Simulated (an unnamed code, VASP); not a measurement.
# YS: VASP beside the unnamed code

```xyz
2
Lattice="0.0000 2.7653 2.7653 2.7653 0.0000 2.7653 2.7653 2.7653 0.0000" Properties=species:S:1:pos:R:3 pbc="T T T"
Y     2.7653    2.7653    2.7653
S     0.0000    0.0000    0.0000
```

Alike in both runs: functional PBE; k mesh 8 × 8 × 8; occupations fermi-dirac, width 0.02 eV; no spin polarisation.

The unnamed code relaxed the structure, and its values are those at the end. VASP's run is a single point on that final structure, the one shown.

|  | VASP | unnamed code |
| --- | --- | --- |
| version | VASP 6.6.1 | unnamed code |
| potentials or method | VASP PAW PBE potentials, release 64 (Y_sv, S), cutoff 520 eV | all-electron LAPW, scalar-relativistic |

The unnamed code gave:

* pressure (GPa): 0.0

Q: What did VASP give for the same quantities?

A: Pressure (GPa): -0.1.

The unnamed code ran all-electron here, so the differences hold the error of VASP's frozen core and of both bases.

Cost of the runs:

- unnamed code: 16 s of wall time on 1 thread (processor not recorded), started by `dft run input.yaml --threads 1 --pin off --max-ram 2048MiB --backend cpu --events-out ev --progress --plain --runs-dir out`.

Each time is that of a single run on a shared host, so it is rough. The unnamed code's time covers its whole relaxation, of 5 steps. The unnamed code was a development build.
